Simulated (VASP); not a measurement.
# TlBiS2: what moves the LDA gap besides the functional, part 2 of 2

How far does the LDA gap of TlBiS2 depend on cutoff, mesh and cell? The starting structure is a measured crystal structure from the Crystallography Open Database. The atoms were first relaxed with LDA in that cell, in a run that isn't shown, and the relaxed structure is the one below.

VASP 6.6.1.

Results so far: reference 0.188 eV; cell and atoms relaxed by LDA 0.079 eV; no band path 0.188 eV.

### 5. Bands with a cutoff of 500 eV

Level of this step: LDA; plane waves and PAW (Bi_d, Tl_d, S) (VASP).

Against step 2 the input has ENCUT = 500.

The input, INCAR:

```
SYSTEM = TlBiS2
PREC = Accurate
ENCUT = 500
EDIFF = 1E-06
NELM = 100
ISMEAR = 0
SIGMA = 0.03
LREAL = .FALSE.
ALGO = Normal
GGA = CA
NBANDS = 34
LORBIT = 11
LWAVE = .FALSE.
LCHARG = .FALSE.
KPAR = 8
LASPH = .TRUE.
```

The input, POSCAR:

```
TlBiS2
1.0
    2.0520500000      1.1847516199      7.2906666667
   -2.0520500000      1.1847516199      7.2906666667
    0.0000000000     -2.3695032398      7.2906666667
Bi Tl S
1 1 2
Direct
    0.0000000000      0.0000000000      0.0000000000
    0.5000000000      0.5000000000      0.5000000000
    0.7382295288      0.7382295288      0.7382295288
    0.2617704712      0.2617704712      0.2617704712
```

The input, KPOINTS:

```
Automatic mesh
0
Gamma
6 6 6
0 0 0
```

The input, KPOINTS_OPT:

```
Line mode
10
Line-mode
Reciprocal
  0.00000000   0.00000000   0.00000000 GAMMA
  0.50000000   0.00000000   0.00000000 L

  0.50000000   0.00000000   0.00000000 L
  0.50000000   0.18427138  -0.18427138 B1

  0.81572862   0.50000000   0.18427138 B
  0.50000000   0.50000000   0.50000000 Z

  0.50000000   0.50000000   0.50000000 Z
  0.00000000   0.00000000   0.00000000 GAMMA

  0.00000000   0.00000000   0.00000000 GAMMA
  0.34213569   0.00000000  -0.34213569 X

  0.65786431   0.34213569   0.00000000 Q
  0.50000000   0.50000000   0.00000000 F

  0.50000000   0.50000000   0.00000000 F
  0.65786431   0.65786431   0.18427138 P1

  0.65786431   0.65786431   0.18427138 P1
  0.50000000   0.50000000   0.50000000 Z

  0.50000000   0.00000000   0.00000000 L
  0.81572862   0.34213569   0.34213569 P
```

The projector-augmented-wave data sets are Bi_d, Tl_d and S (LDA family, release 64).

Started as:

```bash
mpirun -np 8 vasp_std
```

The program printed:

```text
[... set-up lines as in an earlier step ...]
 entering main loop
       N       E                     dE             d eps       ncg     rms          rms(c)
DAV:   1     0.315550938124E+03    0.31555E+03   -0.18546E+04  2184   0.114E+03
DAV:   2     0.118717752682E+02   -0.30368E+03   -0.28685E+03  2322   0.307E+02
DAV:   3    -0.182847618120E+02   -0.30157E+02   -0.29526E+02  2612   0.989E+01
DAV:   4    -0.193461207973E+02   -0.10614E+01   -0.10585E+01  2594   0.191E+01
[...]
DAV:  11    -0.184401073486E+02   -0.19997E-04   -0.10470E-04  2638   0.430E-02    0.512E-02
DAV:  12    -0.184401040328E+02    0.33157E-05   -0.11030E-05  2692   0.159E-02    0.141E-02
DAV:  13    -0.184401038816E+02    0.15125E-06   -0.20866E-06  2280   0.517E-03
   1 F= -.18440104E+02 E0= -.18440104E+02  d E =-.832217E-08
 Start KPOINTS_OPT (optional k-point list driver)
k-point batch [1-32\90]
       N       E                     dE             ncg
DAV:   1     0.297374241367E+04   -0.23993E+05     2184
DAV:   2    -0.672064422080E+04   -0.96944E+04     2312
DAV:   3    -0.768043441528E+04   -0.95979E+03     2638
DAV:   4    -0.771390977062E+04   -0.33475E+02     2590
DAV:   5    -0.771500312354E+04   -0.10934E+01     3118
DAV:   6    -0.771502551365E+04   -0.22390E-01     2750
DAV:   7    -0.771502644238E+04   -0.92873E-03     3282
DAV:   8    -0.771502645524E+04   -0.12864E-04     2142
DAV:   9    -0.771502645553E+04   -0.28744E-06     1846
[...]
k-point batch [65-90\90]
       N       E                     dE             ncg
DAV:   1     0.955314280732E+04   -0.23483E+05     1768
DAV:   2     0.163562457772E+04   -0.79175E+04     1818
DAV:   3     0.846419437935E+03   -0.78921E+03     2132
DAV:   4     0.819101064172E+03   -0.27318E+02     2168
DAV:   5     0.818233286586E+03   -0.86778E+00     2580
DAV:   6     0.818216379869E+03   -0.16907E-01     2258
DAV:   7     0.818215508399E+03   -0.87147E-03     2736
DAV:   8     0.818215503181E+03   -0.52173E-05     1810
DAV:   9     0.818215502976E+03   -0.20541E-06     1544
```

Wall time 1.9 min (8 MPI ranks of Intel Xeon Platinum 8259CL at 2.50GHz (Skylake/Cascade Lake), shared host); peak memory 3.3 GiB; 14 min of CPU time.

From OUTCAR (step 5):

```text
  Total       -1.5387822     -1.5387822     -1.7257580      0.0000000      0.0000000      0.0000000
  in kB      -23.1821648    -23.1821648    -25.9990048      0.0000000      0.0000000      0.0000000
  external PRESSURE =     -24.1211114 kB  Pullay stress =       0.0000000 kB

 POSITION                                       TOTAL-FORCE (eV/Angst)
 -----------------------------------------------------------------------------------
      0.00000      0.00000      0.00000        -0.000000      0.000000      0.000000
      0.00000      0.00000     10.93600         0.000000     -0.000000     -0.000000
      0.00000      0.00000     16.14656         0.000000      0.000000      0.000159
      0.00000      0.00000      5.72544         0.000000      0.000000     -0.000159
 -----------------------------------------------------------------------------------
    total drift:                               -0.000000     -0.000000     -0.000000

  FREE ENERGIE OF THE ION-ELECTRON SYSTEM (eV)
  ---------------------------------------------------
  free  energy   TOTEN  =       -18.4401038816 eV

  energy  without entropy=      -18.4401038733  energy(sigma->0) =      -18.44010388

[... 1 part as in an earlier step ...]

[... 2 further parts left out ...]
[key lines of the parts left out:]
E-fermi :   5.3140
```

With a cutoff of 500 eV the gap is 0.188 eV, +0.000 eV from the reference.

### 6. Bands with an 8×8×8 mesh

Against step 2 the input has an 8×8×8 mesh.

INCAR, as its differences from that of step 5:

```diff
@@ -2,3 +2,3 @@
 PREC = Accurate
-ENCUT = 500
+ENCUT = 350
 EDIFF = 1E-06
```

POSCAR is that of step 5.

The input, KPOINTS:

```
Automatic mesh
0
Gamma
8 8 8
0 0 0
```

KPOINTS_OPT is that of step 5.

Started as:

```bash
mpirun -np 8 vasp_std
```

The program printed:

```text
[... set-up lines as in an earlier step ...]
 entering main loop
       N       E                     dE             d eps       ncg     rms          rms(c)
DAV:   1     0.270320085912E+03    0.27032E+03   -0.15229E+04  4428   0.881E+02
DAV:   2     0.567394505455E+01   -0.26465E+03   -0.25140E+03  4812   0.263E+02
DAV:   3    -0.186365685328E+02   -0.24311E+02   -0.23918E+02  5334   0.859E+01
DAV:   4    -0.193522468809E+02   -0.71568E+00   -0.71440E+00  5300   0.160E+01
[...]
DAV:  11    -0.184338454919E+02   -0.20050E-04   -0.10739E-04  5338   0.432E-02    0.531E-02
DAV:  12    -0.184338419633E+02    0.35287E-05   -0.10798E-05  5456   0.159E-02    0.159E-02
DAV:  13    -0.184338416949E+02    0.26835E-06   -0.22846E-06  4798   0.540E-03
   1 F= -.18433842E+02 E0= -.18433842E+02  d E =-.462758E-08
 Start KPOINTS_OPT (optional k-point list driver)
k-point batch [1-65\90]
       N       E                     dE             ncg
DAV:   1     0.319911339914E+04   -0.40703E+05     4436
DAV:   2    -0.139704993972E+05   -0.17170E+05     4786
DAV:   3    -0.155678406806E+05   -0.15973E+04     5340
DAV:   4    -0.156158783611E+05   -0.48038E+02     5270
DAV:   5    -0.156175220282E+05   -0.16437E+01     6470
DAV:   6    -0.156175570752E+05   -0.35047E-01     5646
DAV:   7    -0.156175581203E+05   -0.10451E-02     6642
DAV:   8    -0.156175581292E+05   -0.88909E-05     4138
DAV:   9    -0.156175581298E+05   -0.58923E-06     3806
k-point batch [66-90\90]
       N       E                     dE             ncg
DAV:   1     0.252390856365E+05   -0.19776E+05     1716
DAV:   2     0.187143803328E+05   -0.65247E+04     1818
DAV:   3     0.181107919973E+05   -0.60359E+03     2070
DAV:   4     0.180929434133E+05   -0.17849E+02     2038
DAV:   5     0.180923480902E+05   -0.59532E+00     2462
DAV:   6     0.180923346925E+05   -0.13398E-01     2198
DAV:   7     0.180923341678E+05   -0.52473E-03     2590
DAV:   8     0.180923341650E+05   -0.28591E-05     1638
DAV:   9     0.180923341647E+05   -0.20513E-06     1454
```

Run time: 93 s. Hardware: 8 MPI ranks; peak memory 3.1 GiB; 11 min of CPU time.

OUTCAR, selected parts (step 6):

```text
  Total       -1.7394651     -1.7394651     -1.8841794      0.0000000      0.0000000      0.0000000
  in kB      -26.2055069    -26.2055069    -28.3856660      0.0000000      0.0000000      0.0000000
  external PRESSURE =     -26.9322266 kB  Pullay stress =       0.0000000 kB

 POSITION                                       TOTAL-FORCE (eV/Angst)
 -----------------------------------------------------------------------------------
      0.00000      0.00000      0.00000         0.000000     -0.000000     -0.000000
      0.00000      0.00000     10.93600        -0.000000     -0.000000      0.000000
      0.00000      0.00000     16.14656         0.000000     -0.000000     -0.008483
      0.00000      0.00000      5.72544         0.000000      0.000000      0.008483
 -----------------------------------------------------------------------------------
    total drift:                                0.000000      0.000000     -0.000000

  FREE ENERGIE OF THE ION-ELECTRON SYSTEM (eV)
  ---------------------------------------------------
  free  energy   TOTEN  =       -18.4338416949 eV

  energy  without entropy=      -18.4338416903  energy(sigma->0) =      -18.43384169

[... 1 part as in an earlier step ...]

[... 2 further parts left out ...]
[key lines of the parts left out:]
E-fermi :   5.3139
```

With an 8×8×8 mesh the gap is 0.186 eV, -0.003 eV from the reference.

### 7. The runs compared

```
                          run  gap (eV)  change (eV)  core minutes
                    reference     0.188            -          8.27
cell and atoms relaxed by LDA     0.079        -0.11          8.67
                 no band path     0.188          0.0           2.8
           a cutoff of 500 eV     0.188          0.0          15.6
                an 8×8×8 mesh     0.186       -0.003          12.4
```

Core minutes are wall time times ranks of the run shown, on a shared host.

### 8. What came out

```
reference gap                          : 0.188 eV
gap with cell and atoms relaxed by LDA : 0.079 eV
gap with no band path                  : 0.188 eV
gap with a cutoff of 500 eV            : 0.188 eV
gap with an 8×8×8 mesh                 : 0.186 eV
```

In words: Among the runs that read a gap along the path, the one with cell and atoms relaxed by LDA moves it most, by -0.110 eV. On finer settings it changes by +0.000 eV with a cutoff of 500 eV and -0.003 eV with an 8×8×8 mesh. The functional's own error isn't tested here. Further runs on this material are not shown.

[Lines on the potential files, build, host, timing and source positions are cut from VASP's logs without a mark.]

[Logs are printed without paths, hosts, clocks, repeated set-up lines and the standing remarks that a program may print on its own settings, such as how far it seeks lower states.]

[Hosts, paths, dates, database ids (printed as entryN), source tags and the programs' standing remarks are cut or masked in the printed files.]
